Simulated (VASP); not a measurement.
# Ta3Au (Pm-3n) in VASP: further runs

Runs on Ta3Au. Level: PBEsol. Tasks: single point, relaxation of cell and atoms.

Everything below comes from runs of VASP 6.6.1. Logs are shortened: lines on timing, memory, paths and dates and some standing lists are left out, and cuts for length are marked.

### Step 1. The cell of the first run

The structure is cubic, space group Pm-3n (No. 223). The conventional cell has a = 5.044 Å, b = 5.044 Å, c = 5.044 Å, α = 90.00°, β = 90.00°, γ = 90.00°. Ta (site symmetry -4m2) has 10 Ta at 2.52 to 3.09 Å and 4 Au at 2.82 Å within 3.3 Å. Au (site symmetry m-3) has 12 Ta at 2.82 Å within 3.7 Å.

### Step 2. Single point, PBEsol

The input, INCAR:

```
PREC     = Accurate       # precision mode
ENCUT    = 500            # plane-wave cutoff, eV
EDIFF    = 1E-6           # SCF threshold, eV
ISMEAR   = -1             # smearing method
SIGMA    = 0.0137         # smearing width, eV
LREAL    = F              # projectors in reciprocal space
LASPH    = T              # aspherical terms in the spheres
NELM     = 120            # most SCF steps
ALGO     = Normal         # electronic algorithm
ISIF     = 2              # what is computed and relaxed
LWAVE    = F              # write WAVECAR
LCHARG   = F              # write CHGCAR
GGA      = PS             # functional
NBANDS   = 54             # bands
GGA_COMPAT= F
```

The input, KPOINTS:

```
regular mesh
0
Gamma
  7 7 7
```

The input, POSCAR:

```
Ta3Au
1.0
    5.0436011817      0.0000000000      0.0000000000
    0.0000000000      5.0436011817      0.0000000000
    0.0000000000      0.0000000000      5.0436011817
Ta Au
6 2
Direct
    0.2500000000      0.0000000000      0.5000000000
    0.5000000000      0.7500000000      0.0000000000
    0.7500000000      0.0000000000      0.5000000000
    0.5000000000      0.2500000000      0.0000000000
    0.0000000000      0.5000000000      0.7500000000
    0.0000000000      0.5000000000      0.2500000000
    0.0000000000      0.0000000000      0.0000000000
    0.5000000000      0.5000000000      0.5000000000
```

Potentials or basis: VASP PAW PBE potentials, release 64 (Ta_pv, Au).

On the command line:

```sh
$ cat potpaw_PBE.64/Ta_pv/POTCAR potpaw_PBE.64/Au/POTCAR > POTCAR
$ mpirun -np 1 vasp_std > vasp.out
```

OUTCAR:

```text
PREC = Accurate
   ENCUT = 500
   EDIFF = 1E-6
   ISMEAR = -1
   LREAL = F
   LASPH = T
   NELM = 120
   ISIF = 2
   GGA = PS

 ion  position               nearest neighbor table
   1  0.250  0.000  0.500-   3 2.52   3 2.52   8 2.82   7 2.82   8 2.82   7 2.82   4 3.09   2 3.09
                             4 3.09   5 3.09   5 3.09   6 3.09   6 3.09   2 3.09
   2  0.500  0.750  0.000-   4 2.52   4 2.52   8 2.82   8 2.82   7 2.82   7 2.82   1 3.09   1 3.09
                             3 3.09   5 3.09   6 3.09   5 3.09   6 3.09   3 3.09
   3  0.750  0.000  0.500-   1 2.52   1 2.52   8 2.82   7 2.82   8 2.82   7 2.82   4 3.09   2 3.09
                             4 3.09   5 3.09   5 3.09   6 3.09   6 3.09   2 3.09
   4  0.500  0.250  0.000-   2 2.52   2 2.52   8 2.82   8 2.82   7 2.82   7 2.82   3 3.09   1 3.09
                             3 3.09   5 3.09   6 3.09   5 3.09   6 3.09   1 3.09
   5  0.000  0.500  0.750-   6 2.52   6 2.52   8 2.82   7 2.82   7 2.82   8 2.82   3 3.09   4 3.09
                             1 3.09   3 3.09   1 3.09   2 3.09   4 3.09   2 3.09
   6  0.000  0.500  0.250-   5 2.52   5 2.52   8 2.82   7 2.82   7 2.82   8 2.82   3 3.09   4 3.09
                             1 3.09   3 3.09   1 3.09   2 3.09   4 3.09   2 3.09
   7  0.000  0.000  0.000-   1 2.82   2 2.82   3 2.82   4 2.82   5 2.82   6 2.82   1 2.82   3 2.82
                             5 2.82   6 2.82   2 2.82   4 2.82
   8  0.500  0.500  0.500-   1 2.82   2 2.82   3 2.82   4 2.82   5 2.82   6 2.82   2 2.82   4 2.82
                             1 2.82   3 2.82   5 2.82   6 2.82

  LATTYP: Found a simple cubic cell.
 ALAT       =     5.0436011817

  Lattice vectors:

 A1 = (   5.0436011817,   0.0000000000,   0.0000000000)
 A2 = (   0.0000000000,   5.0436011817,   0.0000000000)
 A3 = (   0.0000000000,   0.0000000000,   5.0436011817)

Analysis of symmetry for initial positions (statically):
=====================================================================
 Subroutine PRICEL returns:
 Original cell was already a primitive cell.

 Routine SETGRP: Setting up the symmetry group for a
 simple cubic supercell.

 Subroutine GETGRP returns: Found 48 space group operations
 (whereof 24 operations were pure point group operations)
 out of a pool of 48 trial point group operations.

The static configuration has the point symmetry T_h .
 The point group associated with its full space group is O_h .

Analysis of symmetry for dynamics (positions and initial velocities):
=====================================================================
 Subroutine PRICEL returns:
 Original cell was already a primitive cell.

 Routine SETGRP: Setting up the symmetry group for a
 simple cubic supercell.

 Subroutine GETGRP returns: Found 48 space group operations
 (whereof 24 operations were pure point group operations)
 out of a pool of 48 trial point group operations.

The dynamic configuration has the point symmetry T_h .
 The point group associated with its full space group is O_h .

 Subroutine INISYM returns: Found 48 space group operations
 (whereof 24 operations are pure point group operations),
 and found     1 'primitive' translations

----------------------------------------------------------------------------------------

                                     Primitive cell

  volume of cell :     128.2987

  direct lattice vectors                    reciprocal lattice vectors
     5.043601182  0.000000000  0.000000000     0.198271030  0.000000000  0.000000000
     0.000000000  5.043601182  0.000000000     0.000000000  0.198271030  0.000000000
     0.000000000  0.000000000  5.043601182     0.000000000  0.000000000  0.198271030

  length of vectors
     5.043601182  5.043601182  5.043601182     0.198271030  0.198271030  0.198271030

  position of ions in fractional coordinates (direct lattice)
     0.250000000  0.000000000  0.500000000
     0.500000000  0.750000000  0.000000000
     0.750000000  0.000000000  0.500000000
     0.500000000  0.250000000  0.000000000
     0.000000000  0.500000000  0.750000000
     0.000000000  0.500000000  0.250000000
     0.000000000  0.000000000  0.000000000
     0.500000000  0.500000000  0.500000000

  ion indices of the primitive-cell ions
   primitive index   ion index
                 1           1
                 2           2
                 3           3
                 4           4
                 5           5
                 6           6
                 7           7
                 8           8

----------------------------------------------------------------------------------------

 KPOINTS: regular mesh

Automatic generation of k-mesh.
 Grid dimensions read from file:
 generate k-points for:    7    7    7

 Generating k-lattice:

  Cartesian coordinates                     Fractional coordinates (reciprocal lattice)
     0.028324433  0.000000000  0.000000000     0.142857143  0.000000000  0.000000000
     0.000000000  0.028324433  0.000000000     0.000000000  0.142857143  0.000000000
     0.000000000  0.000000000  0.028324433     0.000000000  0.000000000  0.142857143

  Length of vectors
     0.028324433  0.028324433  0.028324433

  Shift w.r.t. Gamma in fractional coordinates (k-lattice)
     0.000000000  0.000000000  0.000000000

 Subroutine IBZKPT returns following result:
 ===========================================

 Found     20 irreducible k-points:

 Following reciprocal coordinates:
            Coordinates               Weight
  0.000000  0.000000  0.000000      1.000000
  0.142857  0.000000  0.000000      6.000000
  0.285714  0.000000  0.000000      6.000000
  0.428571  0.000000  0.000000      6.000000
  0.142857  0.142857  0.000000     12.000000
  0.285714  0.142857  0.000000     24.000000
[... 12 lines left out ...]
  0.428571  0.428571  0.285714     24.000000
  0.428571  0.428571  0.428571      8.000000
   k-points           NKPTS =     20   k-points in BZ     NKDIM =     20   number of bands    NBANDS=     54
   number of dos      NEDOS =    301   number of ions     NIONS =      8
   total plane-waves  NPLWV =  64000
   dimension x,y,z NGX =    40 NGY =   40 NGZ =   40
   dimension x,y,z NGXF=    80 NGYF=   80 NGZF=   80
   ions per type =               6   2
   NGX,Y,Z   is equivalent  to a cutoff of  13.18, 13.18, 13.18 a.u.
   NGXF,Y,Z  is equivalent  to a cutoff of  26.37, 26.37, 26.37 a.u.
 SYSTEM =  unknown system
   PREC   = accura    normal or accurate (medium, high low for compatibility)
   ISTART =      0    job   : 0-new  1-cont  2-samecut
   ICHARG =      2    charge: 1-file 2-atom 10-const
   ISPIN  =      1    spin polarized calculation?
   LNONCOLLINEAR =      F non collinear calculations
   LSORBIT =      F    spin-orbit coupling
   LASPH  =      T    aspherical Exc in radial PAW
   ENCUT  =  500.0 eV  36.75 Ry    6.06 a.u.   9.20  9.20  9.20*2*pi/ulx,y,z
   NELM   =    120;   NELMIN=  2; NELMDL= -5     # of ELM steps
   EDIFF  = 0.1E-05   stopping-criterion for ELM
   LREAL  =      F    real-space projection
   EDIFFG = 0.1E-04   stopping-criterion for IOM
   NSW    =      0    number of steps for IOM
   IBRION =     -1    ionic relax: 0-MD 1-quasi-New 2-CG
   NFREE  =      0    steps in history (QN), initial steepest desc. (CG)
   ISIF   =      2    stress and relaxation
   ISYM   =      2    0-nonsym 1-usesym 2-fastsym
   POTIM  = 0.5000    time-step for ionic-motion
   TEBEG  =    0.0;   TEEND  =   0.0 temperature during run
   PSTRESS=    0.0 pullay stress
   NELECT =      88.0000    total number of electrons
   NUPDOWN=      -1.0000    fix difference up-down
   EMIN   =  10.00;   EMAX   =-10.00  energy-range for DOS
   EFERMI =   0.00;   METHOD = LEGACY
   ISMEAR =    -1;   SIGMA  =   0.01  broadening in eV -4-tet -1-fermi 0-gaus
   EFERMI_NEDOS =   21; number of points for ismear=-14 and -15
   IALGO  =     38    algorithm
   IMIX   =      4    mixing-type and parameters
     AMIX     =   0.40;   BMIX     =  1.00
     AMIX_MAG =   1.60;   BMIX_MAG =  1.00
  volume/ion in A,a.u.               =      16.04       108.23
  Fermi-wavevector in a.u.,A,eV,Ry     =   1.443760  2.728311 28.360565  2.084443
  Thomas-Fermi vector in A             =   2.562131
   LORBIT       =      0    0 simple, 1 ext, 2 COOP (PROOUT), +10 PAW based schemes
   GGA     = PS    functional components
   LHFCALC =     F    Hartree Fock is set to
   AEXX    =    0.0000 exact exchange contribution
   IVDW    =     0    specifies the selected vdW correction
   LEPSILON=     F    determine dielectric tensor
   LRPA    =     F    only Hartree local field effects (RPA)
 non-spin polarized calculation
  energy-cutoff  :      500.00
  volume of cell :      128.30
 maximum number of plane-waves:      3266
 NGX is ok and might be reduce to    40
   NGX = 19   NGY = 19   NGZ = 19

 number of electron      87.9999996 magnetization

 Free energy of the ion-electron system (eV)
  ---------------------------------------------------
  ext. energy  EPLUGINS =         0.00000000
  ---------------------------------------------------
  free energy    TOTEN  =       -83.14415302 eV

  energy without entropy =      -83.13336588  energy(sigma->0) =      -83.13875945

 E-fermi :   7.9987     XC(G=0): -13.3294

 val. band max:        7.9953316587   @ k =   0.2857   0.1429   0.0000
 cond. band min:       8.0084688587   @ k =   0.4286   0.4286   0.1429
 fundamental gap:      0.0131372000
 Fermi energy:         7.9986866342

 k-point     1 :       0.0000    0.0000    0.0000
  band No.  band energies     occupation
      1     -27.3309      2.00000
      2     -27.3309      2.00000
      3     -27.1290      2.00000
      4     -26.4452      2.00000
      5     -26.4452      2.00000
      6     -26.4452      2.00000
[... 46 lines left out ...]
     53      12.5686      0.00000
     54      13.2106      0.00000

 k-point     2 :       0.1429    0.0000    0.0000
  band No.  band energies     occupation
      1     -27.3266      2.00000
      2     -27.2814      2.00000
      3     -27.0888      2.00000
      4     -26.4424      2.00000
      5     -26.4424      2.00000
      6     -26.4170      2.00000
[... 46 lines left out ...]
     53      12.2767      0.00000
     54      13.1064      0.00000

 k-point     3 :       0.2857    0.0000    0.0000
  band No.  band energies     occupation
      1     -27.3143      2.00000
      2     -27.2548      2.00000
      3     -26.8535      2.00000
      4     -26.4367      2.00000
      5     -26.4367      2.00000
      6     -26.3416      2.00000
[... 46 lines left out ...]
     53      11.8251      0.00000
     54      12.4886      0.00000
[... 856 lines left out ...]
 k-point    19 :       0.4286    0.4286    0.2857
  band No.  band energies     occupation
      1     -26.9060      2.00000
      2     -26.5138      2.00000
      3     -26.4811      2.00000
      4     -26.3235      2.00000
      5     -26.3188      2.00000
      6     -26.2434      2.00000
[... 46 lines left out ...]
     53      10.9890      0.00000
     54      11.4467      0.00000

 k-point    20 :       0.4286    0.4286    0.4286
  band No.  band energies     occupation
      1     -26.5004      2.00000
      2     -26.5004      2.00000
      3     -26.4852      2.00000
      4     -26.3481      2.00000
      5     -26.3437      2.00000
      6     -26.1796      2.00000
[... 46 lines left out ...]
     53      11.3042      0.00000
     54      11.5290      0.00000

------------------------ aborting loop because EDIFF is reached ----------------------------------------

  FORCE on cell =-STRESS in cart. coord.  units (eV):
  Direction    XX          YY          ZZ          XY          YZ          ZX
  --------------------------------------------------------------------------------------
  -------------------------------------------------------------------------------------
  Total       16.1457705     16.1457705     16.1457705      0.0000000      0.0000000      0.0000000
  in kB      201.6262828    201.6262828    201.6262828      0.0000000      0.0000000      0.0000000
  external PRESSURE =     201.6262828 kB  Pullay stress =       0.0000000 kB

 VOLUME and BASIS-vectors are now :
 -----------------------------------------------------------------------------
  energy-cutoff  :      500.00
  volume of cell :      128.30
      direct lattice vectors                 reciprocal lattice vectors
     5.043601182  0.000000000  0.000000000     0.198271030  0.000000000  0.000000000
     0.000000000  5.043601182  0.000000000     0.000000000  0.198271030  0.000000000
     0.000000000  0.000000000  5.043601182     0.000000000  0.000000000  0.198271030

 POSITION                                       TOTAL-FORCE (eV/Angst)
 -----------------------------------------------------------------------------------
      1.26090      0.00000      2.52180         0.000000     -0.000000     -0.000000
      2.52180      3.78270      0.00000         0.000000     -0.000000      0.000000
      3.78270      0.00000      2.52180        -0.000000      0.000000      0.000000
      2.52180      1.26090      0.00000        -0.000000      0.000000      0.000000
      0.00000      2.52180      3.78270        -0.000000     -0.000000      0.000000
      0.00000      2.52180      1.26090         0.000000     -0.000000     -0.000000
      0.00000      0.00000      0.00000         0.000000     -0.000000     -0.000000
      2.52180      2.52180      2.52180         0.000000     -0.000000     -0.000000
 -----------------------------------------------------------------------------------
    total drift:                               -0.000000     -0.000000      0.000000

  FREE ENERGIE OF THE ION-ELECTRON SYSTEM (eV)
  ---------------------------------------------------
  free  energy   TOTEN  =       -83.1441530178 eV

  energy  without entropy=      -83.1333658797  energy(sigma->0) =      -83.13875945
```

Run time: 3.7 min. Hardware: 1 thread of Intel Xeon 8259CL, shared host; peak memory 0.3 GiB.

What came out:

| Quantity | Value |
| --- | --- |
| Free energy | -83.1442 eV |
| Pressure | 20.2 GPa |
| Band gap on the k mesh | zero (bands 44 and 45 overlap by 0.54 eV) |

Caveat: the cell stands under pressure; the PAW data sets were made with another functional, which shifts forces and pressure a little; spin-orbit coupling is left out, which moves the levels of the heavy elements.

### Step 3. Relaxation of cell and atoms, PBEsol, target pressure 20 GPa, at which the enthalpy is minimised

This run uses another cell than the first one, of 17.80 Å³/atom.

The input, INCAR:

```
ALGO     = Normal         # electronic algorithm
EDIFF    = 1E-7           # SCF threshold, eV
EDIFFG   = -0.01          # ionic threshold
ENCUT    = 500            # plane-wave cutoff, eV
GGA      = PS             # functional
GGA_COMPAT= False        
IBRION   = 2              # ionic algorithm
ISIF     = 3              # what is computed and relaxed
ISMEAR   = -1             # smearing method
LASPH    = True           # aspherical terms in the spheres
LCHARG   = False          # write CHGCAR
LREAL    = False          # projectors in reciprocal space
LWAVE    = False          # write WAVECAR
NELM     = 120            # most SCF steps
NELMIN   = 4            
NSW      = 60             # ionic steps
PREC     = Accurate       # precision mode
PSTRESS  = 200.0        
SIGMA    = 0.0137         # smearing width, eV
```

The input, KPOINTS:

```
k-points
0
Gamma
  7 7 7
```

POSCAR: that of step 2 with these lines changed.

```diff
@@ -2,5 +2,5 @@
 1.0
-    5.0436011817      0.0000000000      0.0000000000
-    0.0000000000      5.0436011817      0.0000000000
-    0.0000000000      0.0000000000      5.0436011817
+    5.2216650000      0.0000000000      0.0000000000
+    0.0000000000      5.2216650000      0.0000000000
+    0.0000000000      0.0000000000      5.2216650000
 Ta Au
```

Potentials or basis: VASP PAW PBE potentials, release 64 (Ta_pv, Au).

On the command line:

```sh
$ cat potpaw_PBE.64/Ta_pv/POTCAR potpaw_PBE.64/Au/POTCAR > POTCAR
$ mpirun -np 1 vasp_std > vasp.out
```

Wall time 17 min (1 thread of Intel Xeon 8259CL, shared host); peak memory 0.32 GiB.

The run converged. Its results:

```
Free energy                                                : -83.1590 eV
Relaxed volume                                             : 16.05 Å³/atom
Relaxed cell                                               : a = 5.044 Å, b = 5.044 Å, c = 5.044 Å, α = 90.00°, β = 90.00°, γ = 90.00°
Space group after relaxing (to 0.1 Å)                      : Pm-3n (No. 223)
Energy change on relaxing (the run minimises the enthalpy) : +67.1 meV/atom
Ionic steps                                                : 5
Pressure after relaxing                                    : 20.0 GPa
Band gap on the k mesh                                     : zero (bands 44 and 45 overlap by 0.54 eV)
```

The path:
```
step  energy change (eV)  largest force (eV/Å)  pressure (GPa)  volume (Å³)
   1              0.0000                0.0000           -5.47       142.37
   2             22.6047                0.0000          223.21        91.67
   3              0.3277                0.0000           15.75       130.24
   4              0.4604                0.0000           18.54       129.00
   5              0.5365                0.0000           20.01       128.37
```

Final structure:
```yaml
crystal:
  lattice:
    - [5.04448, 0.00000, 0.00000]
    - [0.00000, 5.04448, 0.00000]
    - [0.00000, 0.00000, 5.04448]
  atoms:
    - { symbol: Ta, position: [0.25000, 0.00000, 0.50000] }
    - { symbol: Ta, position: [0.50000, 0.75000, 0.00000] }
    - { symbol: Ta, position: [0.75000, 0.00000, 0.50000] }
    - { symbol: Ta, position: [0.50000, 0.25000, 0.00000] }
    - { symbol: Ta, position: [0.00000, 0.50000, 0.75000] }
    - { symbol: Ta, position: [0.00000, 0.50000, 0.25000] }
    - { symbol: Au, position: [0.00000, 0.00000, 0.00000] }
    - { symbol: Au, position: [0.50000, 0.50000, 0.50000] }
```

Levels at points of the mesh, in eV from the Fermi level:
```tsv
k point	band 42	band 43	band 44	band 45	band 46	band 47
(0.00, 0.00, 0.00)	-1.96	-1.96	0.02	0.02	0.31	0.31
```

Caveat: the cell is relaxed towards a set pressure, so the run minimises the enthalpy, not the energy; the PAW data sets were made with another functional, which shifts forces and pressure a little; spin-orbit coupling is left out, which moves the levels of the heavy elements.
